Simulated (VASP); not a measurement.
# Si (Fd-3m) in VASP: a series of runs, part 4 of 4

VASP 6.6.1. The steps go on from the part before.

## Step 6: Rpa energy, PBE

Input file POSCAR:

```
Si
1.0
    0.0000000000      2.7218511865      2.7218511865
    2.7218511865      0.0000000000      2.7218511865
    2.7218511865      2.7218511865      0.0000000000
Si
2
Direct
    0.5000000000      0.5000000000      0.5000000000
    0.7500000000      0.7500000000      0.7500000000
```

Input file INCAR.step1:

```
SYSTEM = Si
  ISMEAR = 0
  SIGMA = 0.05
  EDIFF = 1E-8
  PREC = Accurate
  LASPH = .TRUE.
  LREAL = .FALSE.
  LCHARG = .FALSE.
  ENCUT = 250
  GGA = PE
  LWAVE = .TRUE.
  ALGO = Normal
```

Input file INCAR.step2:

```
SYSTEM = Si
  ISMEAR = 0
  SIGMA = 0.05
  EDIFF = 1E-8
  PREC = Accurate
  LASPH = .TRUE.
  LREAL = .FALSE.
  LCHARG = .FALSE.
  ENCUT = 250
  GGA = PE
  ALGO = Eigenval
  NELM = 1
  LWAVE = .FALSE.
  PRECFOCK = Fast
  LHFCALC = .TRUE.
  AEXX = 1.0
  ALDAC = 0.0
  AGGAC = 0.0
  HFRCUT = -1
```

Input file INCAR.step3:

```
SYSTEM = Si
  ISMEAR = 0
  SIGMA = 0.05
  EDIFF = 1E-8
  PREC = Accurate
  LASPH = .TRUE.
  LREAL = .FALSE.
  LCHARG = .FALSE.
  ENCUT = 250
  GGA = PE
  ALGO = Exact
  NELM = 1
  NBANDS = 375
  LWAVE = .TRUE.
  LOPTICS = .TRUE.
```

Input file INCAR.step4:

```
SYSTEM = Si
  ISMEAR = 0
  SIGMA = 0.05
  EDIFF = 1E-8
  PREC = Accurate
  LASPH = .TRUE.
  LREAL = .FALSE.
  LCHARG = .FALSE.
  ENCUT = 250
  GGA = PE
  ALGO = ACFDT
  NOMEGA = 12
  NBANDS = 376
  LWAVE = .FALSE.
  PRECFOCK = Fast
  ENCUTGW = 125
```

Input file KPOINTS:

```
k-points
0
Gamma
  3 3 3
```

Potentials or basis: VASP PAW PBE potentials, release 64 (Si_GW).

Run with:

```
$ cat potpaw_PBE.64/Si_GW/POTCAR > POTCAR
$ cp INCAR.step1 INCAR
$ mpirun -np 4 vasp_std > vasp.out
$ cp INCAR.step2 INCAR
$ mpirun -np 4 vasp_std > vasp.out
$ cp INCAR.step3 INCAR
$ mpirun -np 4 vasp_std > vasp.out
$ cp INCAR.step4 INCAR
$ mpirun -np 4 vasp_std > vasp.out
```

OUTCAR:

```text
SYSTEM = Si
   ISMEAR = 0
   EDIFF = 1E-8
   PREC = Accurate
   LASPH = .TRUE.
   LREAL = .FALSE.
   ENCUT = 250
   GGA = PE

   NOMEGA = 12
   PRECFOCK = Fast

   ENCUTGW = 125

 ion  position               nearest neighbor table
   1  0.500  0.500  0.500-   2 2.36   2 2.36   2 2.36   2 2.36
   2  0.750  0.750  0.750-   1 2.36   1 2.36   1 2.36   1 2.36

  LATTYP: Found a face centered cubic cell.
 ALAT       =     5.4437023730

  Lattice vectors:

 A1 = (   0.0000000000,   2.7218511865,   2.7218511865)
 A2 = (   2.7218511865,   0.0000000000,   2.7218511865)
 A3 = (   2.7218511865,   2.7218511865,   0.0000000000)

Analysis of symmetry for initial positions (statically):
=====================================================================
 Subroutine PRICEL returns:
 Original cell was already a primitive cell.

 Routine SETGRP: Setting up the symmetry group for a
 face centered cubic supercell.

 Subroutine GETGRP returns: Found 48 space group operations
 (whereof 24 operations were pure point group operations)
 out of a pool of 48 trial point group operations.

The static configuration has the point symmetry T_d .
 The point group associated with its full space group is O_h .

Analysis of symmetry for dynamics (positions and initial velocities):
=====================================================================
 Subroutine PRICEL returns:
 Original cell was already a primitive cell.

 Routine SETGRP: Setting up the symmetry group for a
 face centered cubic supercell.

 Subroutine GETGRP returns: Found 48 space group operations
 (whereof 24 operations were pure point group operations)
 out of a pool of 48 trial point group operations.

The dynamic configuration has the point symmetry T_d .
 The point group associated with its full space group is O_h .

 Subroutine INISYM returns: Found 48 space group operations
 (whereof 24 operations are pure point group operations),
 and found     1 'primitive' translations

----------------------------------------------------------------------------------------

                                     Primitive cell

  volume of cell :      40.3295

  direct lattice vectors                    reciprocal lattice vectors
     0.000000000  2.721851186  2.721851186    -0.183698507  0.183698507  0.183698507
     2.721851186  0.000000000  2.721851186     0.183698507 -0.183698507  0.183698507
     2.721851186  2.721851186  0.000000000     0.183698507  0.183698507 -0.183698507

  length of vectors
     3.849278863  3.849278863  3.849278863     0.318175148  0.318175148  0.318175148

  position of ions in fractional coordinates (direct lattice)
     0.500000000  0.500000000  0.500000000
     0.750000000  0.750000000  0.750000000

  ion indices of the primitive-cell ions
   primitive index   ion index
                 1           1
                 2           2

----------------------------------------------------------------------------------------

 KPOINTS: k-points

Automatic generation of k-mesh.
 Grid dimensions read from file:
 generate k-points for:    3    3    3

 Generating k-lattice:

  Cartesian coordinates                     Fractional coordinates (reciprocal lattice)
    -0.061232836  0.061232836  0.061232836     0.333333333  0.000000000  0.000000000
     0.061232836 -0.061232836  0.061232836     0.000000000  0.333333333  0.000000000
     0.061232836  0.061232836 -0.061232836     0.000000000  0.000000000  0.333333333

  Length of vectors
     0.106058383  0.106058383  0.106058383

  Shift w.r.t. Gamma in fractional coordinates (k-lattice)
     0.000000000  0.000000000  0.000000000

 Subroutine IBZKPT returns following result:
 ===========================================

 Found      4 irreducible k-points:

 Following reciprocal coordinates:
            Coordinates               Weight
  0.000000  0.000000  0.000000      1.000000
  0.333333  0.000000  0.000000      8.000000
  0.333333  0.333333  0.000000      6.000000
 -0.333333  0.333333  0.000000     12.000000
   k-points           NKPTS =      4   k-points in BZ     NKDIM =     27   number of bands    NBANDS=    376
   number of dos      NEDOS =    301   number of ions     NIONS =      2
   total plane-waves  NPLWV =   8000
   dimension x,y,z NGX =    20 NGY =   20 NGZ =   20
   dimension x,y,z NGXF=    40 NGYF=   40 NGZF=   40
   ions per type =               2
   NGX,Y,Z   is equivalent  to a cutoff of   8.64,  8.64,  8.64 a.u.
   NGXF,Y,Z  is equivalent  to a cutoff of  17.28, 17.28, 17.28 a.u.
 SYSTEM =  Si
   PREC   = accura    normal or accurate (medium, high low for compatibility)
   ISTART =      1    job   : 0-new  1-cont  2-samecut
   ICHARG =      0    charge: 1-file 2-atom 10-const
   ISPIN  =      1    spin polarized calculation?
   LNONCOLLINEAR =      F non collinear calculations
   LSORBIT =      F    spin-orbit coupling
   LASPH  =      T    aspherical Exc in radial PAW
   ENCUT  =  250.0 eV  18.37 Ry    4.29 a.u.   4.96  4.96  4.96*2*pi/ulx,y,z
   NELM   =     60;   NELMIN=  2; NELMDL=  0     # of ELM steps
   EDIFF  = 0.1E-07   stopping-criterion for ELM
   LREAL  =      F    real-space projection
   EDIFFG = 0.1E-06   stopping-criterion for IOM
   NSW    =      0    number of steps for IOM
   IBRION =     -1    ionic relax: 0-MD 1-quasi-New 2-CG
   NFREE  =      0    steps in history (QN), initial steepest desc. (CG)
   ISIF   =      0    stress and relaxation
   ISYM   =      3    0-nonsym 1-usesym 2-fastsym
   POTIM  = 0.5000    time-step for ionic-motion
   TEBEG  =    0.0;   TEEND  =   0.0 temperature during run

   SCALEE = 1.0000    scale energy and forces
   PSTRESS=    0.0 pullay stress
   NELECT =       8.0000    total number of electrons
   NUPDOWN=      -1.0000    fix difference up-down
   EMIN   =  10.00;   EMAX   =-10.00  energy-range for DOS
   EFERMI =   0.00;   METHOD = LEGACY
   ISMEAR =     0;   SIGMA  =   0.05  broadening in eV -4-tet -1-fermi 0-gaus
   EFERMI_NEDOS =   21; number of points for ismear=-14 and -15
   IALGO  =     38    algorithm
   IMIX   =      4    mixing-type and parameters
     AMIX     =   0.40;   BMIX     =  1.00
     AMIX_MAG =   1.60;   BMIX_MAG =  1.00
  volume/ion in A,a.u.               =      20.16       136.08
  Fermi-wavevector in a.u.,A,eV,Ry     =   0.954766  1.804247 12.402783  0.911579
  Thomas-Fermi vector in A             =   2.083543
   LORBIT       =      0    0 simple, 1 ext, 2 COOP (PROOUT), +10 PAW based schemes
   GGA     = PE    functional components
   LHFCALC =     T    Hartree Fock is set to
   PRECFOCK=fast      Normal, Fast or Accurate (Low or Medium for compatibility)
   ENCUT4O =  -1.0   cutoff for four orbital integrals eV
   NKREDX  =     1    reduce k-point grid by
   NKREDY  =     1    reduce k-point grid by
   NKREDZ  =     1    reduce k-point grid by
   AEXX    =    1.0000 exact exchange contribution
   HFSCREEN=    0.0000 screening length (either q_TF or 0.3 A-1)
   HFSCREENC=   0.0000 screening length for correlation (either q_TF or 0.3 A-1)
   ENCUTFOCK=  -1.0 apply spherical cutoff to Coloumb kernel
   IVDW    =     0    specifies the selected vdW correction
   LEPSILON=     F    determine dielectric tensor
   LRPA    =     F    only Hartree local field effects (RPA)

   CSHIFT  =0.1000    complex shift for real part using Kramers Kronig

   OMEGAMAX=  -1.0    maximum frequency

   LFXC                =     F    include DFT xc kernel in TD-HF and W

   LADDER              =     F    particle hole ladder diagrams for BSE/TD-HF and W (Nano-quanta)
   LRPAFORCE           =     F    calculate RPA forces

   LHARTREE            =     T    include Hartree terms (bubbles-RPA) in BSE/TD-HF

   IBSE                =     2    BSE modus: 0 exact, 1 time-evolution (store matrix), 10 time-evolution (implicit)

   KPOINT              =    -1   0   0   0    k-point index at which BSE equation is solved (and G at which response is eval.)

   LTRIPLET            =     F    triplet instead of singlet excitation (BSE only)

   ENCUTGW             = 125.0    cutoff for response function in eV
   ENCUTGWSOFT         = 100.0    soft cutoff for Coulomb kernel in GW response function in eV
   ENCUTLF             =  -1.0    cutoff for local field effects

   SCISSOR             =   0.0    scissor correction

   NOMEGA              =    12    number of frequencies

   NBANDSO             =    -1    number of bands for electron-hole treatment (occupied)

   NBANDSV             =    -1    number of bands for electron-hole treatment (virtual)
   NELMGW              =     1    number of iterations in solving QP/BSE equation
   NELMHF              =     1    number of iterations in the inner HF iteration

   ANTIRES             =     0    antiresonant part (0) no TDA (1) w=0 exact (2) accurate

   OMEGAMAX            = -30.0    maximum frequency

   CSHIFT              =  -0.1    complex shift used in evaluation of response functions

   LSPECTRAL           =     F    use spectral functions
   NKREDLFX            =     1    NKREDLFY  =   1   NKREDLFZ  =   1
 non-spin polarized calculation
 Gauss-broadening in eV      SIGMA  =   0.05
  energy-cutoff  :      250.00
  volume of cell :       40.33
 maximum number of plane-waves:       375
  NGX = 12; NGY = 12; NGZ = 12
   NGX =  9   NGY =  9   NGZ =  9

   NOMEGA  =    12    number of frequencies

   OMEGAMAX=  15.91   maximum frequency

   CSHIFT  =  0.000   complex shift used in evaluation of response functions
 maximum number of plane-waves:       138

 HEAD OF MICROSCOPIC DIELECTRIC TENSOR (INDEPENDENT PARTICLE)
 -------------------------------------
 w=     0.000     0.170
        34.1257    0.0000     -0.0000    0.0000     -0.0000    0.0000
        -0.0000    0.0000     34.1257    0.0000     -0.0000    0.0000
        -0.0000    0.0000     -0.0000    0.0000     34.1257    0.0000

      cutoff energy     smooth cutoff   RPA   correlation   Hartree contr. to MP2
---------------------------------------------------------------------------------
            125.000           100.000      -11.8970300232      -26.4022036914
            119.048            95.238      -11.8420936542      -26.3415249748
            113.379            90.703      -11.7783329105      -26.2704779640
            107.980            86.384      -11.7067192028      -26.1899896809
            102.838            82.270      -11.6333385187      -26.1064042344
             97.941            78.353      -11.5596262040      -26.0215667549
             93.277            74.622      -11.4811920844      -25.9305498294
             88.835            71.068      -11.3878639400      -25.8211080607
  linear regression
  converged value                          -12.6579012083      -27.2732011044
```

Wall time 24 s (4 MPI ranks of Intel Xeon Platinum 8259CL at 2.50GHz (Skylake/Cascade Lake), shared host); peak memory 0.12 GiB.

Results:

```yaml
RPA_correlation_energy: -6.329 eV/atom
RPA_total_energy_per_cell: -30.797 eV
RPA_correlation_energy_per_cell: -12.658 eV
```

Caveat: the k mesh is coarse (spacing up to 0.67 Å⁻¹), so the values aren't converged.
